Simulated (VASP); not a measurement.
# Sound and unsound inputs on Y

Which changes to a sound input spoil a run on Y, which are harmless, and which give a warning? All runs use PBE. The start is a cell from a database of measured crystal structures.

Main program and level: VASP 6.6.1; PBE; plane waves and PAW (Y_sv).

This is a report of a sequence of runs, with most program output left out.

## Step 1: Set-up

The structure is hexagonal, space group P6_3/mmc (No. 194). Conventional cell: a = 3.647 Å, b = 3.647 Å, c = 5.731 Å, α = 90.00°, β = 90.00°, γ = 120.00°. Nearest to Y lie 12 Y at 3.56 to 3.65 Å.

## Step 2: Reference run

A single point writes out density, ELF and potential. PBE, the usual starting point, adds the gradient of the density.

Contents of INCAR:

```
SYSTEM = Y
PREC = Accurate
ENCUT = 400
EDIFF = 1E-06
NELM = 100
ISMEAR = -1
SIGMA = 0.05
LREAL = .FALSE.
ALGO = Normal
GGA = PE
NBANDS = 17
LASPH = .TRUE.
LORBIT = 11
LWAVE = .FALSE.
LCHARG = .TRUE.
ISIF = 2
LELF = .TRUE.
LVHAR = .TRUE.
```

Contents of POSCAR:

```
Y
1.0
    3.6474000000      0.0000000000      0.0000000000
   -1.8237000000      3.1587410578      0.0000000000
    0.0000000000      0.0000000000      5.7306000000
Y
2
Direct
    0.3333333333      0.6666666667      0.2500000000
    0.6666666667      0.3333333333      0.7500000000
```

Contents of KPOINTS:

```
Automatic mesh
0
Gamma
8 8 5
0 0 0
```

Potentials, in the order of the species: Y_sv (PBE family, release 64).

Started as:

```
$ mpirun -np 2 vasp_std
```

Run time: 17 s. Hardware: 2 MPI ranks of AMD EPYC 7R43, shared host; peak memory 0.23 GiB.

The k-mesh is coarse for a metal.

This step gave:

```yaml
scf_cycles: 14
electrons: 22
bands: 18
irreducible_k_points: 30
symmetry_operations: 24
free_energy_toten: -12.87 eV
energy_at_zero_smearing: -12.85 eV
fermi_energy: 2.967 eV
pressure: -0.2496 GPa
metallic: yes
```

ELF in the ac plane at fractional y = 0.333, with atoms of Y within 0.2 Å of it. It is the smooth field of the valence electrons, not physical close to the nuclei.

Ten even steps from '0' (0.12) to '9' (0.77), each cell a mean:
```
24553100111000
13542002455310
02330036788741
00210158999863
00110269999974
00110268999974
01210157999862
02430025787630
14542001343200
34553100000001
33333222212222
10001234565532
00000025788631
00110014798520
01221013788510
02321003788510
01210013788510
00000014788620
00000125787631
11111234454432
33333221111122
```
Columns run along a (3.6 Å), rows up along c (5.7 Å). Atoms in or near the plane, at fractional coordinates: Y at (0.67, 0.75).

Valence density in the ac plane at fractional y = 0.333, with atoms of Y within 0.2 Å of it. It is the smooth field of the valence electrons, not physical close to the nuclei.

Ten steps, logarithmic in the rise over the least value, from '0' (0.1 e/Å³) to '9' (4.9 e/Å³), each cell a mean:
```
00000012233210
00000124555431
10000246787653
10001367999864
20001468999875
20001468999875
10001357899864
00000246777653
00000023454321
00000001222110
00000000000000
00000000000000
01111000000000
12332100000001
23433210000001
23443210000001
23333110000001
12222100000000
01111000000000
00000000000000
00000000011000
```
Columns run along a (3.6 Å), rows up along c (5.7 Å). Atoms in or near the plane, at fractional coordinates: Y at (0.67, 0.75).

Electrostatic potential energy in the ac plane at fractional y = 0.333, with atoms of Y within 0.2 Å of it. With pseudopotentials it is smooth inside the atoms' cores, unlike the true potential.

Values in eV, 21 rows by 14 columns, each cell a mean:
```
  1   2   2   2   1   0  -2  -4  -6  -7  -7  -5  -3  -1
  0   1   2   2   0  -2  -6  -9 -12 -13 -13 -10  -7  -3
 -2   0   1   1  -1  -5 -10 -14 -17 -18 -18 -15 -12  -7
 -4  -1   1   0  -2  -8 -14 -18 -20 -21 -21 -19 -15 -11
 -5  -1   0   0  -3  -9 -15 -19 -21 -21 -21 -20 -17 -12
 -5  -1   0   0  -3  -9 -15 -19 -21 -21 -21 -20 -17 -12
 -4   0   1   0  -2  -7 -13 -17 -20 -21 -20 -18 -15 -10
 -2   1   1   1  -1  -4 -10 -13 -16 -17 -17 -15 -11  -7
  0   1   2   2   1  -1  -5  -8 -10 -11 -11  -9  -6  -3
  1   2   2   2   1   0  -1  -3  -5  -5  -5  -4  -2   0
  1   1   1   1   1   1   0   0   0  -1  -1   0   0   1
  0  -1  -1  -1   0   0   1   1   1   2   1   1   1   1
 -2  -3  -4  -3  -2  -1   0   1   2   2   2   2   1   0
 -4  -6  -7  -7  -5  -3  -1   1   2   2   2   1   0  -2
 -6  -9 -10  -9  -7  -4  -1   0   2   2   2   1   0  -3
 -7  -9 -10 -10  -8  -5  -2   0   2   2   2   1  -1  -3
 -6  -8  -9  -9  -7  -4  -1   1   2   2   2   1   0  -3
 -4  -6  -7  -6  -5  -3   0   1   2   2   2   2   0  -1
 -1  -2  -3  -3  -2  -1   1   1   2   2   2   2   1   0
  0   0   0   0   0   1   1   1   1   1   1   1   1   1
  1   1   1   1   1   1   0   0  -1  -1  -1   0   0   1
```
Columns run along a (3.6 Å; values clipped at the 3rd and 97th percentile), rows up along c (5.7 Å). Atoms in or near the plane, at fractional coordinates: Y at (0.67, 0.75).

The pressure is -0.25 GPa and the largest force 0.000 eV/Å.

## Step 3: Self-consistent run (PBE), changed input

A single point gives energy, forces and stress at these settings. Some settings are moved from the usual, to see what they do.

Contents of INCAR:

```
SYSTEM = Y
PREC = Accurate
ENCUT = 400
EDIFF = 1E-06
NELM = 100
ISMEAR = 1
SIGMA = 0.005
LREAL = Auto
ALGO = Normal
GGA = PE
NBANDS = 17
LASPH = .TRUE.
LORBIT = 11
LWAVE = .FALSE.
LCHARG = .FALSE.
KPAR = 2
ISIF = 2
```

POSCAR is that of step 2.

KPOINTS is that of step 2.

Started as:

```
$ mpirun -np 2 vasp_std
```

Wall time 25 s (2 MPI ranks); peak memory 0.28 GiB.

This step gave:

```yaml
bands: 17
free_energy_toten: -12.85 eV
fermi_energy: 2.950 eV
pressure: -0.2031 GPa
```

Against the reference run the energy at zero smearing moves by +2.04 meV an atom and the pressure by +0.05 GPa.

## Step 4: A single point (PBE), changed input

This run is made with a changed input; what comes of it follows.

INCAR: that of step 3 with these lines changed.

```diff
@@ -4,6 +4,6 @@
 EDIFF = 1E-06
-NELM = 100
-ISMEAR = 1
-SIGMA = 0.005
-LREAL = Auto
+NELM = 59
+ISMEAR = 0
+SIGMA = 3
+LREAL = .FALSE.
 ALGO = Normal
```

POSCAR is that of step 3.

KPOINTS is that of step 3.

Started as:

```
$ mpirun -np 2 vasp_std
```

Elapsed: 32 s, on 2 MPI ranks; peak memory 0.29 GiB.

Convergence was reached, but on settings outside the sound range, so the numbers are no properties of the crystal.

Against the sound run on this cell (reference run) the energy at zero smearing moves by -453.3 meV an atom and the pressure by +6.44 GPa.

The fault in the input: smearing far too wide (ISMEAR = 0 and SIGMA = 3.0). Lower SIGMA until the entropy term is about 1 meV an atom.

## Step 5: Total energy, forces and stress (PBE), changed input

Contents of INCAR:

```
SYSTEM = Y
PREC = Normal
ENCUT = 400
EDIFF = 1E-06
NELM = 100
ISMEAR = -1
SIGMA = 0.05
LREAL = .FALSE.
ALGO = Normal
GGA = PE
NBANDS = 17
LASPH = .TRUE.
LORBIT = 11
LWAVE = .FALSE.
LCHARG = .FALSE.
KPAR = 2
ISIF = 2
```

POSCAR is that of step 4.

Contents of KPOINTS:

```
Automatic mesh
0
Gamma
2 2 1
0 0 0
```

Started as:

```
$ mpirun -np 2 vasp_std
```

Run time: 4.4 s. Hardware: 2 MPI ranks; peak memory 0.18 GiB.

The run converged; its settings lie outside those of the reference runs, so its numbers are set aside.

Against the sound run on this cell (reference run) the energy at zero smearing moves by -606.3 meV an atom and the pressure by -8.32 GPa.

Settings moved from the usual: k-mesh = 2×2×1 and PREC = Normal.

The mesh holds 2 irreducible points against 30. PREC = Normal changes the FFT grids.

## Step 6: Full relaxation (PBE), changed input

Properties are meant for the cell that this level of theory prefers, so cell and atoms are relaxed first (ISIF = 3) until forces and stress are small; EDIFFG sets the threshold. Some settings are moved from the usual, to see what they do.

Contents of INCAR:

```
SYSTEM = Y
PREC = Accurate
ENCUT = 400
EDIFF = 1E-06
NELM = 100
ISMEAR = 0
SIGMA = 0.005
LREAL = .FALSE.
ALGO = Normal
GGA = PE
NBANDS = 17
LASPH = .TRUE.
LORBIT = 11
LWAVE = .FALSE.
LCHARG = .FALSE.
KPAR = 2
IBRION = 2
NSW = 60
ISIF = 3
EDIFFG = -0.01
```

POSCAR is that of step 5.

Contents of KPOINTS:

```
Automatic mesh
0
Gamma
4 4 2
0 0 0
```

Started as:

```
$ mpirun -np 2 vasp_std
```

Run time: 31 s. Hardware: 2 MPI ranks; peak memory 0.26 GiB.

The run converged; its settings lie outside those of the reference runs, so its numbers are set aside.

Settings moved from the usual: ISMEAR = 0, SIGMA = 0.005 and k-mesh = 4×4×2.

The mesh holds 8 irreducible points against 30.

## Step 7: Full relaxation (PBE), changed input, try 2

Contents of INCAR:

```
SYSTEM = Y
PREC = Normal
ENCUT = 250
EDIFF = 1E-06
NELM = 65
ISMEAR = -1
SIGMA = 0.05
LREAL = .FALSE.
ALGO = Normal
GGA = PE
NBANDS = 17
LASPH = .TRUE.
LORBIT = 11
LWAVE = .FALSE.
LCHARG = .FALSE.
KPAR = 2
IBRION = 2
NSW = 30
ISIF = 3
EDIFFG = -0.01
```

POSCAR is that of step 6.

Contents of KPOINTS:

```
Automatic mesh
0
Gamma
8 8 5
0 0 0
```

Started as:

```
$ mpirun -np 2 vasp_std
```

Elapsed: 23 s, on 2 MPI ranks; peak memory 0.19 GiB.

The run converged, but on settings that are not sound, so its numbers are not to be trusted.

The fault in the input: cell relaxed at a low cutoff (ENCUT = 250 and PREC = "Normal"). Relax cells at about 1.3 times the default cutoff with PREC = Accurate.

## Step 8: Total energy, forces and stress (PBE), changed input, try 2

Contents of INCAR:

```
SYSTEM = Y
PREC = Accurate
ENCUT = 400
EDIFF = 1E-06
NELM = 100
ISMEAR = 1
SIGMA = 0.02
LREAL = .FALSE.
ALGO = Normal
GGA = PE
NBANDS = 35
LASPH = .TRUE.
LORBIT = 11
LWAVE = .FALSE.
LCHARG = .FALSE.
KPAR = 2
ISIF = 2
NELMIN = 8
```

POSCAR is that of step 7.

KPOINTS is that of step 7.

Started as:

```
$ mpirun -np 2 vasp_std
```

The job ended after 23 s (2 MPI ranks; peak memory 0.3 GiB).

NELMIN acts on the way to self-consistency or on speed; a fully converged result doesn't depend on them, though slow mixing can meet EDIFF with the stress still off.

This step gave:

```yaml
scf_cycles: 12
bands: 35
pressure: -0.2799 GPa
```

Against the reference run the energy at zero smearing moves by +1.91 meV an atom and the pressure by -0.03 GPa.

## Step 9: Relaxing cell and atoms (PBE)

Properties are meant for the cell that this level of theory prefers, so cell and atoms are relaxed first (ISIF = 3) until forces and stress are small; EDIFFG sets the threshold.

Contents of INCAR:

```
SYSTEM = Y
PREC = Accurate
ENCUT = 400
EDIFF = 1E-06
NELM = 100
ISMEAR = -1
SIGMA = 0.05
LREAL = .FALSE.
ALGO = Normal
GGA = PE
NBANDS = 17
LASPH = .TRUE.
LORBIT = 11
LWAVE = .FALSE.
LCHARG = .FALSE.
KPAR = 2
IBRION = 2
NSW = 60
ISIF = 3
EDIFFG = -0.01
```

POSCAR is that of step 8.

KPOINTS is that of step 8.

Started as:

```
$ mpirun -np 2 vasp_std
```

Run time: 45 s. Hardware: 2 MPI ranks; peak memory 0.29 GiB; 89 s of CPU time.

The run keeps the 24 symmetry operations of its start, so it cannot find a distortion of lower symmetry.

Relaxation path:

```
step  energy less that of the first step (eV)  largest force (eV/Å)  pressure (GPa)  volume (Å³)
   1                                   0.0000                0.0000           -0.25        66.02
   2                                  -0.0006                0.0000            0.06        65.53
   3                                  -0.0006                0.0000            0.06        65.53
   4                                  -0.0007                0.0000            0.03        65.60
   5                                  -0.0007                0.0000           -0.01        65.67
```

```
conventional cell, symmetrised  before  after  change
                         a (Å)   3.647  3.651  +0.1 %
                         b (Å)   3.647  3.651  +0.1 %
                         c (Å)   5.731  5.688  -0.7 %
              volume (Å³/atom)   33.01  32.83  -0.5 %
```

The relaxed structure:

```
Y
1.0
     3.65105    0.00000    0.00000
    -1.82552    3.16190    0.00000
     0.00000    0.00000    5.68827
Y
2
Direct
  0.33333 0.66667 0.25000
  0.66667 0.33333 0.75000
```

Numbers from this step:

```
bands                           : 17
free energy (TOTEN)             : -12.87 eV
Fermi energy                    : 2.989 eV
pressure                        : -0.007359 GPa
SCF cycles over all ionic steps : 37
```

It ends with forces that vanish by symmetry and a pressure of -0.01 GPa.

## Step 10: The runs together

```
                                          changed           job                                ended  energy (meV/atom)  pressure (GPa)  volume (%)
          ISMEAR = 1, SIGMA = 0.005, LREAL = Auto  single point  converged, with a warning or advice              +2.04           +0.05           -
                          ISMEAR = 0, SIGMA = 3.0  single point  converged, with a warning or advice            -453.35           +6.44           -
                         k = 2×2×1, PREC = Normal  single point                            converged            -606.30           -8.32           -
             ISMEAR = 0, SIGMA = 0.005, k = 4×4×2    relaxation                            converged                  -               -        +1.8
                       ENCUT = 250, PREC = Normal    relaxation                            converged                  -               -        -1.1
ISMEAR = 1, SIGMA = 0.02, NELMIN = 8, NBANDS = 35  single point                            converged              +1.91           -0.03           -
```

## Step 11: Outcome

| Item | Value |
| --- | --- |
| ISMEAR = 1, SIGMA = 0.005, LREAL = Auto (single point) | converged, with a warning or advice, +2.04 meV/atom |
| ISMEAR = 0, SIGMA = 3.0 (single point) | converged, with a warning or advice, -453.35 meV/atom |
| k = 2×2×1, PREC = Normal (single point) | converged, -606.30 meV/atom |
| ISMEAR = 0, SIGMA = 0.005, k = 4×4×2 (relaxation) | converged, volume +1.8 % |
| ENCUT = 250, PREC = Normal (relaxation) | converged, volume -1.1 % |
| ISMEAR = 1, SIGMA = 0.02, NELMIN = 8, NBANDS = 35 (single point) | converged, +1.91 meV/atom |

Changes that show themselves, by a stop, a warning or no convergence: ISMEAR = 1, SIGMA = 0.005, LREAL = Auto; ISMEAR = 0, SIGMA = 3.0 (where several settings stand together, the step names the one at fault, if it is known). Changes that converge quietly and move the result by over 10 meV an atom or 1 % in volume: k = 2×2×1, PREC = Normal; ISMEAR = 0, SIGMA = 0.005, k = 4×4×2; ENCUT = 250, PREC = Normal. Differences of single points are from the reference run, and of volumes from the sound relaxation. The k-sampling is coarse for a metal, so the Fermi level, pressures and the shape of the cell carry errors.

[Lines on the potential files, build, host, timing and source positions are cut from VASP's logs without a mark.]

[Logs are printed without paths, hosts, clocks, repeated set-up lines and the standing remarks that a program may print on its own settings, such as how far it seeks lower states.]

[Hosts, paths, dates, database ids (printed as entryN), source tags and the programs' standing remarks are cut or masked in the printed files.]

[A measured line is paired with the nearest computed mode of its activity, which favours agreement.]

[In band tables of VASP the shares of atoms and orbitals are scaled to a sum of 1 inside the atoms' spheres.]
